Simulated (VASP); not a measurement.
# GaN (P6_3mc) in VASP: further runs, part 2 of 2

VASP 6.6.1. The steps go on from the part before.

## (3) Single point, r2SCAN

POSCAR reads:

```
GaN
1.0
    3.1800000000      0.0000000000      0.0000000000
   -1.5900000000      2.7539607840      0.0000000000
    0.0000000000      0.0000000000      5.1660000000
Ga N
2 2
Direct
    0.3333333333      0.6666666667     -0.0010269074
    0.6666666667      0.3333333333      0.4989730926
    0.3333333333      0.6666666667      0.3760269074
    0.6666666667      0.3333333333      0.8760269074
```

INCAR.step1 reads:

```
SYSTEM = GaN
  PREC = Accurate
  ENCUT = 520
  ISMEAR = 0
  SIGMA = 0.01
  LREAL = .FALSE.
  LASPH = .TRUE.
  NELM = 80
  NBANDS = 26
  GGA = PE
  ALGO = Normal
  EDIFF = 1E-4
  LWAVE = .TRUE.
  LCHARG = .FALSE.
  LUSENCCL = .FALSE.
```

INCAR.step2 reads:

```
SYSTEM = GaN
  PREC = Accurate
  ENCUT = 520
  EDIFF = 1E-6
  ISMEAR = 0
  SIGMA = 0.01
  LREAL = .FALSE.
  LASPH = .TRUE.
  NELM = 80
  ALGO = Normal
  ISIF = 2
  LWAVE = .FALSE.
  LCHARG = .FALSE.
  METAGGA = R2SCAN
  LMIXTAU = .TRUE.
  NBANDS = 26
  ISTART = 1
  LUSENCCL = .FALSE.
```

KPOINTS reads:

```
Automatic mesh
0
G
  6 6 4
  0 0 0
```

Potentials or basis: VASP PAW PBE potentials, release 64 (Ga_d, N).

Command:

```sh
$ cat potpaw_PBE.64/Ga_d/POTCAR potpaw_PBE.64/N/POTCAR > POTCAR
$ cp INCAR.step1 INCAR
$ mpirun -np 1 vasp_std > vasp.out
$ cp INCAR.step2 INCAR
$ mpirun -np 1 vasp_std > vasp.out
```

OUTCAR:

```text
SYSTEM = GaN
   PREC = Accurate
   ENCUT = 520
   EDIFF = 1E-6
   ISMEAR = 0
   LREAL = .FALSE.
   LASPH = .TRUE.
   NELM = 80
   ISIF = 2
   METAGGA = R2SCAN
   ISTART = 1

 ion  position               nearest neighbor table
   1  0.333  0.667  0.999-   4 1.94   4 1.94   4 1.94   3 1.95
   2  0.667  0.333  0.499-   3 1.94   3 1.94   3 1.94   4 1.95
   3  0.333  0.667  0.376-   2 1.94   2 1.94   2 1.94   1 1.95
   4  0.667  0.333  0.876-   1 1.94   1 1.94   1 1.94   2 1.95

  LATTYP: Found a hexagonal cell.
 ALAT       =     3.1800000000
 C/A-ratio  =     1.6245283019

  Lattice vectors:

 A1 = (   3.1800000000,   0.0000000000,   0.0000000000)
 A2 = (  -1.5900000000,   2.7539607840,   0.0000000000)
 A3 = (   0.0000000000,   0.0000000000,   5.1660000000)

Analysis of symmetry for initial positions (statically):
=====================================================================
 Subroutine PRICEL returns:
 Original cell was already a primitive cell.

 Routine SETGRP: Setting up the symmetry group for a
 hexagonal supercell.

 Subroutine GETGRP returns: Found 12 space group operations
 (whereof  6 operations were pure point group operations)
 out of a pool of 24 trial point group operations.

[... 167 lines left out ...]

 val. band max:        5.1582082242   @ k =   0.0000   0.0000   0.0000
 cond. band min:       7.5462743881   @ k =   0.0000   0.0000   0.0000
 fundamental gap:      2.3880661639
 Fermi energy:         5.2056262121

 k-point     1 :       0.0000    0.0000    0.0000
  band No.  band energies     occupation
      1     -11.6972      2.00000
      2     -10.6726      2.00000
      3      -8.6721      2.00000
      4      -8.6560      2.00000
      5      -8.6560      2.00000
      6      -8.5859      2.00000
[... 598 lines left out ...]
     25      19.9606      0.00000
     26      19.9610      0.00000

------------------------ aborting loop because EDIFF is reached ----------------------------------------

  FORCE on cell =-STRESS in cart. coord.  units (eV):
  Direction    XX          YY          ZZ          XY          YZ          ZX
  --------------------------------------------------------------------------------------
  -------------------------------------------------------------------------------------
  Total        0.5763530      0.5763530      0.7465135      0.0000000      0.0000000     -0.0000000
  in kB       20.4107940     20.4107940     26.4368063      0.0000000      0.0000000     -0.0000000
  external PRESSURE =      22.4194648 kB  Pullay stress =       0.0000000 kB

 VOLUME and BASIS-vectors are now :
 -----------------------------------------------------------------------------
  energy-cutoff  :      520.00
  volume of cell :       45.24
      direct lattice vectors                 reciprocal lattice vectors
     3.180000000  0.000000000  0.000000000     0.314465409  0.181556688 -0.000000000
    -1.590000000  2.753960784  0.000000000     0.000000000  0.363113377  0.000000000
     0.000000000  0.000000000  5.166000000     0.000000000 -0.000000000  0.193573364

 POSITION                                       TOTAL-FORCE (eV/Angst)
 -----------------------------------------------------------------------------------
     -0.00000      1.83597      5.16069        -0.000000      0.000000     -0.003712
      1.59000      0.91799      2.57769         0.000000     -0.000000     -0.003712
     -0.00000      1.83597      1.94256         0.000000     -0.000000      0.003712
      1.59000      0.91799      4.52556         0.000000     -0.000000      0.003712
 -----------------------------------------------------------------------------------
    total drift:                                0.000002      0.000004      0.031761

  FREE ENERGIE OF THE ION-ELECTRON SYSTEM (eV)
  ---------------------------------------------------
  free  energy   TOTEN  =       -43.8143697296 eV

  energy  without entropy=      -43.8143697296  energy(sigma->0) =      -43.81436973
```

OUTCAR.step1:

```text
SYSTEM = GaN
   PREC = Accurate
   ENCUT = 520
   ISMEAR = 0
   LREAL = .FALSE.
   LASPH = .TRUE.
   NELM = 80
[... 835 lines left out ...]
      1.59000      0.91799      2.57769         0.000000     -0.000000     -0.003108
     -0.00000      1.83597      1.94256        -0.000000      0.000000      0.003108
      1.59000      0.91799      4.52556         0.000000     -0.000000      0.003108
 -----------------------------------------------------------------------------------
    total drift:                               -0.000001     -0.000001      0.000363

  FREE ENERGIE OF THE ION-ELECTRON SYSTEM (eV)
  ---------------------------------------------------
  free  energy   TOTEN  =       -24.2821800769 eV

  energy  without entropy=      -24.2821800769  energy(sigma->0) =      -24.28218008
```

Wall time 1.7 min (1 × NVIDIA H100 80GB with 1 thread of Intel Xeon Platinum 8481C at 2.70GHz (Sapphire Rapids), shared host); peak memory 1.2 GiB.

Results:

```
Free energy            : -43.8144 eV
Pressure               : 2.2 GPa
Largest force          : 0.004 eV/Å
Band gap on the k mesh : 2.39 eV, direct
```

Forces on the atoms (eV/Å):
```
Ga   0.000  0.000 -0.004
Ga   0.000  0.000 -0.004
N    0.000  0.000  0.004
N    0.000  0.000  0.004
```

Stress tensor (GPa, compression positive):
```
2.04 0.00 0.00
0.00 2.04 0.00
0.00 0.00 2.64
```

Caveat: the PAW data sets were made with another functional, which shifts forces and pressure a little.

## (4) Comparison with measurements

Step 2. Against the measured gap of GaN, 3.503 eV (direct; quoted in “Studying electronic properties in GaN without electrical contacts using γ-γ vs e−-γ Perturbed Angular Correlations”, 2019, pmc:6823545), the calculated 1.94 eV is off by -1.56 eV. Spin-orbit coupling on Ga is left out. The value is that of PBEsol, without temperature or zero-point motion. Semilocal functionals fall short of measured gaps as a rule.

Step 3. A measured gap of GaN is 3.503 eV (direct; quoted in “Studying electronic properties in GaN without electrical contacts using γ-γ vs e−-γ Perturbed Angular Correlations”, 2019, pmc:6823545); the calculated 2.39 eV misses it by -1.11 eV. Spin-orbit coupling on Ga is left out. The value is that of r2SCAN, without temperature or zero-point motion.
